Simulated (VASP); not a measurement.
# KTlO2 (R-3m) in VASP: G0W0 quasiparticle levels with r2SCAN

Aim: the G0W0 quasiparticle levels of KTlO2 with r2SCAN.

Program: VASP 6.6.1. These are calculated values, not measurements. Logs are shortened: lines on timing, memory, paths and dates and some standing lists are left out, and cuts for length are marked.

## 1. The cell of the first run

The structure is trigonal, space group R-3m (No. 166). Conventional cell: a = 3.449 Å, b = 3.449 Å, c = 18.301 Å, α = 90.00°, β = 90.00°, γ = 120.00°. Within 3.7 Å of K (site symmetry -3m) lie 6 O at 2.72 Å and 6 K at 3.45 Å and 6 Tl at 3.64 Å. Tl (site symmetry -3m) has 6 O at 2.32 Å within 3.1 Å. Within 3.2 Å of O (site symmetry 3m) lie 3 Tl at 2.32 Å and 3 K at 2.72 Å and 3 O at 3.11 Å.

## 2. G0W0 quasiparticle levels, r2SCAN

The input, POSCAR:

```
KTlO2
1.0
    1.7244060879      0.9955863191      6.1002391936
   -1.7244060879      0.9955863191      6.1002391936
    0.0000000000     -1.9911726381      6.1002391936
K Tl O
1 1 2
Direct
    0.5000000000      0.5000000000      0.5000000000
    0.0000000000      0.0000000000      0.0000000000
    0.7319728290      0.7319728290      0.7319728290
    0.2680271710      0.2680271710      0.2680271710
```

The input, INCAR.step1:

```
ALGO     = Normal         # electronic algorithm
EDIFF    = 1E-8           # SCF threshold, eV
ENCUT    = 500            # plane-wave cutoff, eV
ISMEAR   = 0              # smearing method
LASPH    = True           # aspherical terms in the spheres
LCHARG   = False          # write CHGCAR
LMIXTAU  = True         
LREAL    = False          # projectors in reciprocal space
LWAVE    = True           # write WAVECAR
METAGGA  = R2SCAN         # meta-GGA
NELM     = 60             # most SCF steps
PREC     = Accurate       # precision mode
SIGMA    = 0.01           # smearing width, eV
```

The input, INCAR.step2:

```
ALGO     = Exact          # electronic algorithm
EDIFF    = 1E-8           # SCF threshold, eV
ENCUT    = 500            # plane-wave cutoff, eV
ISMEAR   = 0              # smearing method
ISTART   = 1            
LASPH    = True           # aspherical terms in the spheres
LCHARG   = False          # write CHGCAR
LMIXTAU  = True         
LOPTICS  = True           # frequency-dependent dielectric function
LREAL    = False          # projectors in reciprocal space
LWAVE    = True           # write WAVECAR
METAGGA  = R2SCAN         # meta-GGA
NBANDS   = 254            # bands
NELM     = 1              # most SCF steps
PREC     = Accurate       # precision mode
SIGMA    = 0.01           # smearing width, eV
```

The input, INCAR.step3:

```
ALGO     = EVGW0          # electronic algorithm
EDIFF    = 1E-8           # SCF threshold, eV
ENCUT    = 500            # plane-wave cutoff, eV
ENCUTGW  = 140.0          # cutoff of the response function
ISMEAR   = 0              # smearing method
ISTART   = 1            
LASPH    = True           # aspherical terms in the spheres
LCHARG   = False          # write CHGCAR
LMIXTAU  = True         
LREAL    = False          # projectors in reciprocal space
LWAVE    = False          # write WAVECAR
METAGGA  = R2SCAN         # meta-GGA
NBANDS   = 254            # bands
NBANDSGW = 26           
NELMGW   = 1            
NOMEGA   = 96             # frequency points
OMEGAMAX = 20           
PREC     = Accurate       # precision mode
PRECFOCK = Fast         
SIGMA    = 0.01           # smearing width, eV
```

The input, KPOINTS:

```
k-points
0
Gamma
  4 4 4
```

Potentials or basis: VASP PAW PBE potentials, release 64 (K_sv_GW, Tl_d_GW, O_GW).

The run is started by

```sh
$ cat potpaw_PBE.64/K_sv_GW/POTCAR potpaw_PBE.64/Tl_d_GW/POTCAR potpaw_PBE.64/O_GW/POTCAR > POTCAR
$ cp INCAR.step1 INCAR
$ mpirun -np 1 vasp_std > vasp.out
$ cp INCAR.step2 INCAR
$ mpirun -np 1 vasp_std > vasp.out
$ cp INCAR.step3 INCAR
$ mpirun -np 1 vasp_std > vasp.out
```

OUTCAR:

```text
EDIFF = 1E-8
   ENCUT = 500
   ENCUTGW = 140.0
   ISMEAR = 0
   ISTART = 1
   LASPH = True
   LREAL = False
   METAGGA = R2SCAN
   NELMGW = 1
   PREC = Accurate
   PRECFOCK = Fast

 ion  position               nearest neighbor table
   1  0.500  0.500  0.500-   4 2.72   4 2.72   3 2.72   3 2.72   4 2.72   3 2.72
   2  0.000  0.000  0.000-   3 2.32   3 2.32   4 2.32   4 2.32   3 2.32   4 2.32
   3  0.732  0.732  0.732-   2 2.32   2 2.32   2 2.32   1 2.72   1 2.72   1 2.72
   4  0.268  0.268  0.268-   2 2.32   2 2.32   2 2.32   1 2.72   1 2.72   1 2.72

  LATTYP: Found a trigonal (rhomboedric) cell.
 ALAT       =     6.4169842367
 COS(alpha) =     0.8555734139

  Lattice vectors:

 A1 = (   1.7244060879,   0.9955863191,   6.1002391936)
 A2 = (  -1.7244060879,   0.9955863191,   6.1002391936)
 A3 = (   0.0000000000,  -1.9911726381,   6.1002391936)

Analysis of symmetry for initial positions (statically):
=====================================================================
 Subroutine PRICEL returns:
 Original cell was already a primitive cell.

 Routine SETGRP: Setting up the symmetry group for a
 trigonal (rhombohedral) supercell.

 Subroutine GETGRP returns: Found 12 space group operations
 (whereof 12 operations were pure point group operations)
 out of a pool of 12 trial point group operations.

The static configuration has the point symmetry D_3d.

Analysis of symmetry for dynamics (positions and initial velocities):
=====================================================================
 Subroutine PRICEL returns:
 Original cell was already a primitive cell.

 Routine SETGRP: Setting up the symmetry group for a
 trigonal (rhombohedral) supercell.

 Subroutine GETGRP returns: Found 12 space group operations
 (whereof 12 operations were pure point group operations)
 out of a pool of 12 trial point group operations.

The dynamic configuration has the point symmetry D_3d.

 Subroutine INISYM returns: Found 12 space group operations
 (whereof 12 operations are pure point group operations),
 and found     1 'primitive' translations

----------------------------------------------------------------------------------------

                                     Primitive cell

  volume of cell :      62.8372

  direct lattice vectors                    reciprocal lattice vectors
     1.724406088  0.995586319  6.100239194     0.289954903  0.167405541  0.054642666
    -1.724406088  0.995586319  6.100239194    -0.289954903  0.167405541  0.054642666
     0.000000000 -1.991172638  6.100239194     0.000000000 -0.334811083  0.054642666

  length of vectors
     6.416984237  6.416984237  6.416984237     0.339240743  0.339240743  0.339240743

  position of ions in fractional coordinates (direct lattice)
     0.500000000  0.500000000  0.500000000
     0.000000000  0.000000000  0.000000000
     0.731972829  0.731972829  0.731972829
     0.268027171  0.268027171  0.268027171

  ion indices of the primitive-cell ions
   primitive index   ion index
                 1           1
                 2           2
                 3           3
                 4           4

----------------------------------------------------------------------------------------

 KPOINTS: k-points

Automatic generation of k-mesh.
 Grid dimensions read from file:
 generate k-points for:    4    4    4

 Generating k-lattice:

  Cartesian coordinates                     Fractional coordinates (reciprocal lattice)
     0.072488726  0.041851385  0.013660667     0.250000000  0.000000000  0.000000000
    -0.072488726  0.041851385  0.013660667     0.000000000  0.250000000  0.000000000
     0.000000000 -0.083702771  0.013660667    -0.000000000 -0.000000000  0.250000000

  Length of vectors
     0.084810186  0.084810186  0.084810186

  Shift w.r.t. Gamma in fractional coordinates (k-lattice)
     0.000000000  0.000000000  0.000000000

 Subroutine IBZKPT returns following result:
 ===========================================

 Found     13 irreducible k-points:

 Following reciprocal coordinates:
            Coordinates               Weight
  0.000000  0.000000  0.000000      1.000000
  0.250000 -0.000000 -0.000000      6.000000
  0.500000 -0.000000 -0.000000      3.000000
  0.250000  0.250000  0.000000      6.000000
  0.500000  0.250000  0.000000     12.000000
 -0.250000  0.250000  0.000000      6.000000
  0.500000  0.500000  0.000000      3.000000
  0.250000  0.250000  0.250000      2.000000
  0.500000  0.250000  0.250000      6.000000
 -0.250000  0.250000  0.250000      6.000000
  0.500000  0.500000  0.250000      6.000000
 -0.250000  0.500000  0.250000      6.000000
  0.500000  0.500000  0.500000      1.000000
   k-points           NKPTS =     13   k-points in BZ     NKDIM =     64   number of bands    NBANDS=    254
   number of dos      NEDOS =    301   number of ions     NIONS =      4
   total plane-waves  NPLWV = 110592
   dimension x,y,z NGX =    48 NGY =   48 NGZ =   48
   dimension x,y,z NGXF=    96 NGYF=   96 NGZF=   96
   ions per type =               1   1   2
   NGX,Y,Z   is equivalent  to a cutoff of  12.44, 12.44, 12.44 a.u.
   NGXF,Y,Z  is equivalent  to a cutoff of  24.87, 24.87, 24.87 a.u.
 SYSTEM =  unknown system
   PREC   = accura    normal or accurate (medium, high low for compatibility)
   ISTART =      1    job   : 0-new  1-cont  2-samecut
   ICHARG =      0    charge: 1-file 2-atom 10-const
   ISPIN  =      1    spin polarized calculation?
   LNONCOLLINEAR =      F non collinear calculations
   LSORBIT =      F    spin-orbit coupling
   LASPH  =      T    aspherical Exc in radial PAW
   ENCUT  =  500.0 eV  36.75 Ry    6.06 a.u.  11.70 11.70 11.70*2*pi/ulx,y,z
   NELM   =     60;   NELMIN=  2; NELMDL=  0     # of ELM steps
   EDIFF  = 0.1E-07   stopping-criterion for ELM
   LREAL  =      F    real-space projection
   EDIFFG = 0.1E-06   stopping-criterion for IOM
   NSW    =      0    number of steps for IOM
   IBRION =     -1    ionic relax: 0-MD 1-quasi-New 2-CG
   NFREE  =      0    steps in history (QN), initial steepest desc. (CG)
   ISIF   =      0    stress and relaxation
   ISYM   =      3    0-nonsym 1-usesym 2-fastsym
   POTIM  = 0.5000    time-step for ionic-motion
   TEBEG  =    0.0;   TEEND  =   0.0 temperature during run
   PSTRESS=    0.0 pullay stress
   NELECT =      36.0000    total number of electrons
   NUPDOWN=      -1.0000    fix difference up-down
   EMIN   =  10.00;   EMAX   =-10.00  energy-range for DOS
   EFERMI =   0.00;   METHOD = LEGACY
   ISMEAR =     0;   SIGMA  =   0.01  broadening in eV -4-tet -1-fermi 0-gaus
   EFERMI_NEDOS =   21; number of points for ismear=-14 and -15
   IALGO  =     38    algorithm
   IMIX   =      4    mixing-type and parameters
     AMIX     =   0.40;   BMIX     =  1.00
     AMIX_MAG =   1.60;   BMIX_MAG =  1.00
  volume/ion in A,a.u.               =      15.71       106.01
  Fermi-wavevector in a.u.,A,eV,Ry     =   1.359680  2.569423 25.153506  1.848731
  Thomas-Fermi vector in A             =   2.486407
   LORBIT       =      0    0 simple, 1 ext, 2 COOP (PROOUT), +10 PAW based schemes
   METAGGA = R2SCAN    functional components
   LHFCALC =     T    Hartree Fock is set to
   PRECFOCK=fast      Normal, Fast or Accurate (Low or Medium for compatibility)
   ENCUT4O =  -1.0   cutoff for four orbital integrals eV
   NKREDX  =     1    reduce k-point grid by
   NKREDY  =     1    reduce k-point grid by
   NKREDZ  =     1    reduce k-point grid by
   AEXX    =    1.0000 exact exchange contribution
   HFSCREEN=    0.0000 screening length (either q_TF or 0.3 A-1)
   HFSCREENC=   0.0000 screening length for correlation (either q_TF or 0.3 A-1)
   ENCUTFOCK=  -1.0 apply spherical cutoff to Coloumb kernel
   IVDW    =     0    specifies the selected vdW correction
   LEPSILON=     F    determine dielectric tensor
   LRPA    =     F    only Hartree local field effects (RPA)
   LRPAFORCE           =     F    calculate RPA forces
   ENCUTGW             = 140.0    cutoff for response function in eV
   ENCUTGWSOFT         = 112.0    soft cutoff for Coulomb kernel in GW response function in eV
   ENCUTLF             =  -1.0    cutoff for local field effects
   NELMGW              =     1    number of iterations in solving QP/BSE equation
   NELMHF              =     1    number of iterations in the inner HF iteration
   NKREDLFX            =     1    NKREDLFY  =   1   NKREDLFZ  =   1
 non-spin polarized calculation
 Gauss-broadening in eV      SIGMA  =   0.01
  energy-cutoff  :      500.00
  volume of cell :       62.84
 maximum number of plane-waves:      1625
 NGX is ok and might be reduce to    48
  NGX = 28; NGY = 28; NGZ = 28
   NGX = 23   NGY = 23   NGZ = 23
 maximum number of plane-waves:       252
 NGX is ok and might be reduce to    28

 QP shifts <psi_nk| G(iteration)W_0 |psi_nk>: iteration 1
 for sc-GW calculations column KS-energies equals QP-energies in previous step
 and V_xc(KS)=  KS-energies - (<T + V_ion + V_H > + <T+V_H+V_ion>^1  + <V_x>^1)

 k-point   1 :       0.0000    0.0000    0.0000
  band No.  KS-energies  QP-energies   sigma(KS)   V_xc(KS)     V^pw_x(r,r')   Z            occupation Imag(sigma)

      1    -124.5492    -133.7464     -27.1862     -14.8340     -34.6961       0.7446       2.0000       0.4962
      2     -27.1962     -27.7321     -20.7136     -19.8047     -30.6745       0.5897       2.0000       0.5256
      3     -15.3343     -15.3337     -20.0586     -20.0597     -29.9801       0.5675       2.0000       0.9905
      4     -14.6698     -14.7264     -20.8258     -20.7367     -30.5890       0.6349       2.0000       1.1019
      5      -9.6380     -11.5265     -21.1718     -18.7343     -25.0677       0.7748       2.0000       0.1213
      6      -9.5668     -11.5442     -21.3388     -18.8163     -24.9704       0.7840       2.0000       0.0798
[... 18 lines left out ...]
     25      14.2088      16.1547     -11.0081     -13.4467      -6.5687       0.7980       0.0000      -0.0962
     26      14.2088      16.1547     -11.0081     -13.4467      -6.5687       0.7980       0.0000      -0.0962

 k-point   2 :       0.2500   -0.0000   -0.0000
  band No.  KS-energies  QP-energies   sigma(KS)   V_xc(KS)     V^pw_x(r,r')   Z            occupation Imag(sigma)

      1    -124.5490    -133.7740     -27.1864     -14.8335     -34.6961       0.7468       2.0000       0.4952
      2     -27.1326     -27.6796     -20.7927     -19.8712     -30.7253       0.5936       2.0000       0.5181
      3     -15.0721     -15.0964     -20.4053     -20.3645     -30.2617       0.5954       2.0000       1.0259
      4     -14.7219     -14.7617     -20.8263     -20.7622     -30.6231       0.6213       2.0000       1.0413
      5      -9.9667     -11.9413     -20.8536     -18.3071     -24.5739       0.7754       2.0000       0.1038
      6      -9.7263     -11.6580     -20.9706     -18.4729     -24.8216       0.7734       2.0000       0.1264
[... 318 lines left out ...]
     25      13.5770      15.0931     -11.8619     -13.7988      -7.3745       0.7827       0.0000      -0.1564
     26      13.9106      14.8672     -11.1759     -12.4006      -6.4180       0.7810       0.0000      -0.2202

 k-point  13 :       0.5000    0.5000    0.5000
  band No.  KS-energies  QP-energies   sigma(KS)   V_xc(KS)     V^pw_x(r,r')   Z            occupation Imag(sigma)

      1    -124.5490    -133.7927     -27.1862     -14.8332     -34.6960       0.7483       2.0000       0.4961
      2     -27.1957     -27.7334     -20.7154     -19.8055     -30.6751       0.5910       2.0000       0.5249
      3     -15.4584     -15.4749     -19.8872     -19.8581     -29.7688       0.5677       2.0000       0.9815
      4     -14.5124     -14.5159     -21.0583     -21.0528     -30.9377       0.6437       2.0000       1.1233
      5      -9.7251     -11.6294     -20.9167     -18.4403     -24.7940       0.7690       2.0000       0.1301
      6      -9.5690     -11.5385     -21.3318     -18.8098     -24.9666       0.7809       2.0000       0.0803
[... 18 lines left out ...]
     25      13.2387      14.5636     -10.2973     -11.9400      -5.8905       0.8065       0.0000      -0.0976
     26      15.3993      15.6700      -9.1191      -9.4573      -4.2743       0.8003       0.0000      -0.3347
```

It took 56 min on 1 thread of AMD EPYC 9R45 (Zen 5), shared host; peak memory 0.98 GiB.

Results:

```
Quasiparticle gap                                   : 2.01 eV
Least direct quasiparticle gap                      : 2.13 eV
Band gap of the starting levels on the mesh         : 1.30 eV
Least direct gap of the starting levels on the mesh : 1.41 eV
```

Caveat: the k points lie up to 0.53 Å⁻¹ apart; bands, screening cutoff and mesh are small and nothing is extrapolated, so the quasiparticle values aren't converged; spin-orbit coupling is left out, which moves the levels of the heavy elements.
